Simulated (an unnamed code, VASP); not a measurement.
# ZrO2 (Cubic zirconia) in two plane-wave programs

One calculation is typed for both programs; each brings its own data sets. How far apart do they land? The cell is taken from a series of runs on this material, whose earlier steps may have relaxed, scaled, displaced or heated it; both programs get it as it stands.

Main program and level: unnamed code; plane waves, with VASP 6.6.1 beside it; PBE.

## 1. Set-up

It takes space group Fm-3m (No. 225, cubic). Conventional cell: a = 5.082 Å, b = 5.082 Å, c = 5.082 Å, α = 90.00°, β = 90.00°, γ = 90.00°. O has 4 Zr at 2.20 Å nearest. Nearest to Zr lie 8 O at 2.20 Å. Farther neighbours and most contacts between anions are not listed.

Structure file:

```cif
data_structure
_symmetry_space_group_name_H-M 'P 1'
_symmetry_Int_Tables_number 1
_cell_length_a 3.5932
_cell_length_b 3.5932
_cell_length_c 3.5932
_cell_angle_alpha 60.000
_cell_angle_beta 60.000
_cell_angle_gamma 60.000
_cell_volume 32.80
loop_
_atom_site_label
_atom_site_type_symbol
_atom_site_fract_x
_atom_site_fract_y
_atom_site_fract_z
_atom_site_occupancy
O1 O 0.25000 0.25000 0.25000 1
O2 O 0.75000 0.75000 0.75000 1
Zr3 Zr 0.00000 0.00000 0.00000 1
```

## 2. VASP: zone-centre phonons, PBE, pair 1

Second derivatives magnify differences that forces hide, and they need a tight electronic threshold.

Lines of VASP's logs that name or quote its potential files are left out.

INCAR

```
SYSTEM = ZrO2
PREC = Accurate
ENCUT = 600
EDIFF = 1E-08
NELM = 120
ISMEAR = 0
SIGMA = 0.01
LREAL = .FALSE.
ALGO = Normal
GGA = PE
NBANDS = 18
LASPH = .TRUE.
LORBIT = 11
LWAVE = .FALSE.
LCHARG = .FALSE.
ISIF = 2
IBRION = 8
LEPSILON = .TRUE.
GGA_COMPAT = .FALSE.
EFERMI = MIDGAP
KPAR = 2
```

POSCAR

```
ZrO2
1.0
    0.0000000000      2.5407737645      2.5407737645
    2.5407737645      0.0000000000      2.5407737645
    2.5407737645      2.5407737645      0.0000000000
O Zr
2 1
Direct
    0.2500000000      0.2500000000      0.2500000000
    0.7500000000      0.7500000000      0.7500000000
    0.0000000000      0.0000000000      0.0000000000
```

KPOINTS

```
Automatic mesh
0
Gamma
8 8 8
0 0 0
```

PAW data sets: O and Zr_sv (PBE family, release 64).

Run with:

```bash
mpirun -np 2 vasp_std
```

Numbers of over 12 decimals in the logs are rounded to 6 here.

What it wrote:

```text
[banner, memory and clock lines left out]
running    2 mpi-ranks, on    1 nodes
 distrk:  each k-point on    1 cores,    2 groups
 distr:  one band on    1 cores,    1 groups

 POSCAR found type information on POSCAR O Zr
 POSCAR found :  2 types and       3 ions
 LDA part: xc-table for (Slater+PW92), standard interpolation
 POSCAR, INCAR and KPOINTS ok, starting setup
 FFT: planning ... GRIDC
 FFT: planning ... GRID_SOFT
 FFT: planning ... GRID
 WAVECAR not read
 entering main loop
       N       E                     dE             d eps       ncg     rms          rms(c)
DAV:   1     0.204881663262E+03    0.20488E+03   -0.15720E+04  1044   0.153E+03
DAV:   2    -0.249775447535E+02   -0.22986E+03   -0.22549E+03  1326   0.376E+02
DAV:   3    -0.346285236894E+02   -0.96510E+01   -0.96191E+01  1464   0.758E+01
DAV:   4    -0.348837106854E+02   -0.25519E+00   -0.25497E+00  1440   0.913E+00
DAV:   5    -0.348879164852E+02   -0.42058E-02   -0.42053E-02  1354   0.107E+00    0.245E+01
DAV:   6    -0.286221320025E+02    0.62658E+01   -0.25531E+01  1100   0.418E+01    0.861E+00
DAV:   7    -0.285889988640E+02    0.33133E-01   -0.13130E+00  1404   0.828E+00    0.671E+00
DAV:   8    -0.285625297494E+02    0.26469E-01   -0.20986E-01  1104   0.451E+00    0.752E-01
DAV:   9    -0.285595146027E+02    0.30151E-02   -0.24107E-02  1294   0.112E+00    0.407E-01
DAV:  10    -0.285608984365E+02   -0.13838E-02   -0.50850E-03  1138   0.729E-01    0.222E-01
DAV:  11    -0.285609172759E+02   -0.18839E-04   -0.17619E-03  1066   0.394E-01    0.194E-01
DAV:  12    -0.285608173484E+02    0.99927E-04   -0.32484E-04  1140   0.167E-01    0.132E-02
DAV:  13    -0.285608184341E+02   -0.10857E-05   -0.11908E-05  1280   0.299E-02    0.935E-03
DAV:  14    -0.285608186347E+02   -0.20059E-06   -0.23269E-06  1192   0.115E-02    0.350E-03
DAV:  15    -0.285608186206E+02    0.14064E-07   -0.15418E-07  1326   0.326E-03    0.576E-04
DAV:  16    -0.285608186000E+02    0.20545E-07   -0.75524E-09   850   0.724E-04    0.435E-04
DAV:  17    -0.285608186108E+02   -0.10787E-07   -0.17983E-09   532   0.403E-04    0.708E-05
DAV:  18    -0.285608186096E+02    0.12074E-08   -0.37980E-10   528   0.158E-04
   1 F= -.28560819E+02 E0= -.28560819E+02  d E =0.000000E+00
 Linear response reoptimize wavefunctions to high precision
DAV:   1    -0.285608186130E+02   -0.33519E-08   -0.13946E-10   576   0.871E-05
DAV:   2    -0.285608186129E+02    0.91404E-10   -0.55055E-11   528   0.379E-05
 Linear response G [H, r] |phi>, progress :
  Direction:   1
       N       E                     dE             d eps       ncg     rms
RMM:   1    -0.901120214822E+02   -0.90112E+02    0.71096E+02  2291   0.160E+02
RMM:   2    -0.916971596557E+02   -0.15851E+01   -0.19062E+01  1865   0.292E+01
RMM:   3    -0.933833629517E+02   -0.16862E+01   -0.10989E+01  2328   0.101E+01
RMM:   4    -0.935936475321E+02   -0.21028E+00   -0.15365E+00  2451   0.405E+00
RMM:   5    -0.936440152007E+02   -0.50368E-01   -0.30132E-01  2467   0.161E+00
RMM:   6    -0.936533677714E+02   -0.93526E-02   -0.60924E-02  2478   0.698E-01
RMM:   7    -0.936556881214E+02   -0.23203E-02   -0.94311E-02  2407   0.283E-01
RMM:   8    -0.936552492189E+02    0.43890E-03   -0.53448E-02  2419   0.141E-01
RMM:   9    -0.936559357856E+02   -0.68657E-03   -0.33325E-02  2430   0.725E-02
RMM:  10    -0.936553924111E+02    0.54337E-03   -0.16938E-02  2429   0.398E-02
RMM:  11    -0.936553898729E+02    0.25382E-05   -0.48884E-03  2410   0.219E-02
RMM:  12    -0.936552697828E+02    0.12009E-03   -0.44065E-03  2356   0.125E-02
RMM:  13    -0.936552683470E+02    0.14358E-05   -0.55024E-04  2247   0.724E-03
RMM:  14    -0.936552302867E+02    0.38060E-04   -0.10517E-03  2121   0.429E-03
[...]
RMM:  20    -0.936552115214E+02    0.11178E-05    0.17068E-05  1403   0.399E-04
RMM:  21    -0.936552115756E+02   -0.54246E-07    0.32964E-05  1314   0.326E-04
RMM:  22    -0.936552109268E+02    0.64887E-06    0.14788E-05  1259   0.286E-04
RMM:  23    -0.936552111069E+02   -0.18013E-06    0.13074E-05  1195   0.260E-04
RMM:  24    -0.936552109143E+02    0.19257E-06    0.95756E-06  1163   0.247E-04
RMM:  25    -0.936552111588E+02   -0.24446E-06    0.17680E-06  1115   0.236E-04
RMM:  26    -0.936552109462E+02    0.21261E-06    0.62569E-06  1087   0.231E-04
RMM:  27    -0.936552111330E+02   -0.18678E-06    0.32477E-06  1064   0.228E-04
 Linear response G [H, r] |phi>, progress :
  Direction:   2
       N       E                     dE             d eps       ncg     rms
RMM:   1    -0.883418578521E+02   -0.88342E+02    0.70793E+02  2288   0.158E+02
[...]
RMM:  14    -0.462841503097E+00   -0.54892E-06   -0.10792E-05  4165   0.475E-04    0.757E-05
RMM:  15    -0.462841980548E+00   -0.47745E-06   -0.72550E-06  4157   0.283E-04    0.166E-05
RMM:  16    -0.462842152783E+00   -0.17224E-06   -0.44310E-06  3082   0.157E-04    0.200E-05
RMM:  17    -0.462842345383E+00   -0.19260E-06   -0.30156E-06  2980   0.108E-04    0.229E-06
 change of polarisation eV/A/(eV/A) component  1 :     0.868     0.001    -0.007
 dielectric tensor                  component  1 :     5.787     0.008    -0.040
 Linear response to external field, progress :
  Direction:   2
       N       E                     dE             d eps       ncg     rms          rms(c)
[...]
Linear response to external field, progress :
  Direction:   3
       N       E                     dE             d eps       ncg     rms          rms(c)
RMM:   1    -0.425061776476E+00   -0.42506E+00   -0.17858E+00  4656   0.393E+00
RMM:   2    -0.441184585842E+00   -0.16123E-01   -0.34380E-02  3956   0.867E-01    0.967E-01
RMM:   3    -0.439167931182E+00    0.20167E-02   -0.17544E-02  3987   0.792E-01    0.552E-01
RMM:   4    -0.455251330382E+00   -0.16083E-01   -0.90905E-03  4003   0.777E-01    0.128E-01
RMM:   5    -0.461374395782E+00   -0.61231E-02   -0.35445E-03  4456   0.282E-01    0.316E-02
RMM:   6    -0.462175106734E+00   -0.80071E-03   -0.84410E-04  4669   0.119E-01    0.217E-02
RMM:   7    -0.462729736967E+00   -0.55463E-03   -0.19991E-04  4659   0.572E-02    0.588E-03
RMM:   8    -0.462783012741E+00   -0.53276E-04   -0.13832E-04  4837   0.260E-02    0.215E-03
RMM:   9    -0.462817763710E+00   -0.34751E-04   -0.70131E-05  4879   0.123E-02    0.139E-03
RMM:  10    -0.462829200491E+00   -0.11437E-04   -0.48304E-05  4975   0.619E-03    0.971E-04
RMM:  11    -0.462841752830E+00   -0.12552E-04   -0.30785E-05  4840   0.356E-03    0.352E-04
RMM:  12    -0.462842812913E+00   -0.10601E-05   -0.21027E-05  4768   0.177E-03    0.681E-05
RMM:  13    -0.462841263734E+00    0.15492E-05   -0.12040E-05  4681   0.925E-04    0.887E-05
RMM:  14    -0.462841382317E+00   -0.11858E-06   -0.80488E-06  3841   0.479E-04    0.116E-04
RMM:  15    -0.462841915714E+00   -0.53340E-06   -0.45293E-06  4144   0.301E-04    0.261E-05
RMM:  16    -0.462842523170E+00   -0.60746E-06   -0.31569E-06  3772   0.185E-04    0.392E-05
RMM:  17    -0.462842512751E+00    0.10418E-07   -0.17534E-06  2875   0.108E-04    0.299E-05
RMM:  18    -0.462842451451E+00    0.61301E-07   -0.12090E-06  2650   0.772E-05    0.146E-05
RMM:  19    -0.462842477938E+00   -0.26487E-07   -0.66996E-07  2440   0.631E-05    0.142E-05
RMM:  20    -0.462842452378E+00    0.25560E-07   -0.46802E-07  2390   0.571E-05    0.723E-06
 change of polarisation eV/A/(eV/A) component  3 :     0.002     0.004     0.868
 dielectric tensor                  component  3 :     0.008     0.025     5.787
 Linear response DOF=           2
 Linear response progress:
  Degree of freedom:   1/  2
       N       E                     dE             d eps       ncg     rms          rms(c)
RMM:   1    -0.377737722854E+00   -0.37774E+00    0.19362E-01  7650   0.356E+00
RMM:   2    -0.365131667336E+00    0.12606E-01   -0.11157E-02  6255   0.693E-01    0.200E-01
RMM:   3    -0.366827949645E+00   -0.16963E-02   -0.21078E-03  6770   0.250E-01    0.108E-01
RMM:   4    -0.368982062919E+00   -0.21541E-02   -0.86246E-04  6596   0.180E-01    0.242E-02
RMM:   5    -0.369155264061E+00   -0.17320E-03   -0.36884E-04  7824   0.671E-02    0.640E-03
RMM:   6    -0.369196582034E+00   -0.41318E-04   -0.55432E-05  8131   0.249E-02    0.434E-03
RMM:   7    -0.369182321813E+00    0.14260E-04   -0.11234E-05  7870   0.118E-02    0.125E-03
RMM:   8    -0.369194483519E+00   -0.12162E-04   -0.30166E-06  8136   0.547E-03    0.600E-04
RMM:   9    -0.369198300092E+00   -0.38166E-05   -0.12713E-06  8404   0.273E-03    0.159E-04
RMM:  10    -0.369197999342E+00    0.30075E-06   -0.14298E-06  8526   0.132E-03    0.708E-05
RMM:  11    -0.369197501381E+00    0.49796E-06   -0.41975E-07  8661   0.669E-04    0.386E-05
RMM:  12    -0.369197608022E+00   -0.10664E-06   -0.64691E-07  8510   0.350E-04    0.175E-05
RMM:  13    -0.369197678594E+00   -0.70571E-07   -0.11053E-07  8751   0.188E-04    0.727E-06
RMM:  14    -0.369197698184E+00   -0.19591E-07   -0.21182E-07  8781   0.102E-04    0.342E-06
RMM:  15    -0.369197733916E+00   -0.35731E-07   -0.49372E-08  8592   0.569E-05    0.282E-06
RMM:  16    -0.369197716614E+00    0.17302E-07   -0.74670E-08  8445   0.331E-05    0.180E-06
RMM:  17    -0.369197724821E+00   -0.82073E-08   -0.11041E-08  7956   0.192E-05    0.118E-06
 first order change of Fermi-energy   0.59947E-04
 force on displaced ion       1 direction 1 : -10.757  -0.000  -0.000
 Born effective charge ion    1 direction 1 :  -2.876   0.000   0.000
 Linear response progress:
  Degree of freedom:   2/  2
       N       E                     dE             d eps       ncg     rms          rms(c)
RMM:   1    -0.724042684306E+00   -0.72404E+00    0.18431E+00  2639   0.121E+01
RMM:   2    -0.683888469988E+00    0.40154E-01   -0.95539E-02  3294   0.214E+00    0.205E-01
RMM:   3    -0.685477672286E+00   -0.15892E-02   -0.30227E-02  3778   0.647E-01    0.783E-02
RMM:   4    -0.687111469630E+00   -0.16338E-02   -0.93845E-03  4756   0.282E-01    0.459E-02
RMM:   5    -0.687452382152E+00   -0.34091E-03   -0.77429E-04  4678   0.105E-01    0.173E-02
RMM:   6    -0.687428216448E+00    0.24166E-04   -0.15103E-04  4790   0.482E-02    0.223E-03
RMM:   7    -0.687413586568E+00    0.14630E-04   -0.32447E-05  5065   0.214E-02    0.157E-03
RMM:   8    -0.687416706332E+00   -0.31198E-05   -0.41565E-06  5017   0.109E-02    0.106E-03
RMM:   9    -0.687421795565E+00   -0.50892E-05   -0.15562E-05  4983   0.615E-03    0.274E-04
RMM:  10    -0.687422705219E+00   -0.90965E-06   -0.13591E-05  5210   0.363E-03    0.829E-05
RMM:  11    -0.687423171460E+00   -0.46624E-06   -0.10992E-05  5301   0.235E-03    0.116E-04
RMM:  12    -0.687423940516E+00   -0.76906E-06   -0.85710E-06  5308   0.153E-03    0.864E-05
RMM:  13    -0.687422502017E+00    0.14385E-05   -0.75080E-06  4990   0.110E-03    0.147E-04
RMM:  14    -0.687424334856E+00   -0.18328E-05   -0.57172E-06  4858   0.849E-04    0.985E-05
[...]
RMM:  26    -0.687428799801E+00   -0.52652E-08   -0.84294E-07  3663   0.496E-05    0.430E-06
RMM:  27    -0.687428785325E+00    0.14476E-07   -0.73947E-07  3359   0.411E-05    0.632E-06
RMM:  28    -0.687428815592E+00   -0.30267E-07   -0.63713E-07  3643   0.346E-05    0.630E-06
RMM:  29    -0.687428787860E+00    0.27732E-07   -0.55945E-07  3195   0.288E-05    0.817E-06
RMM:  30    -0.687428810446E+00   -0.22586E-07   -0.48442E-07  2953   0.241E-05    0.809E-06
RMM:  31    -0.687428792082E+00    0.18363E-07   -0.42557E-07  2860   0.204E-05    0.954E-06
RMM:  32    -0.687428786906E+00    0.51760E-08   -0.36948E-07  2655   0.172E-05    0.102E-05
RMM:  33    -0.687428825609E+00   -0.38702E-07   -0.32482E-07  3435   0.151E-05    0.917E-06
 first order change of Fermi-energy  -0.72125E-04
 force on displaced ion       3 direction 1 :  -5.203   0.000   0.000
 Born effective charge ion    3 direction 1 :   5.752   0.000   0.000
 Born effective charges drift removed
 Linear response finished
```

(Continued in part 2 of 3.)

[Lines on the potential files, build, host, timing and source positions are cut from VASP's logs without a mark.]

[Logs are printed without paths, hosts, clocks, repeated set-up lines and the standing remarks that a program may print on its own settings, such as how far it seeks lower states.]

[Hosts, paths, dates, database ids (printed as entryN), source tags and the programs' standing remarks are cut or masked in the printed files.]

[VASP runs that did not converge can be left out without a line of their own.]
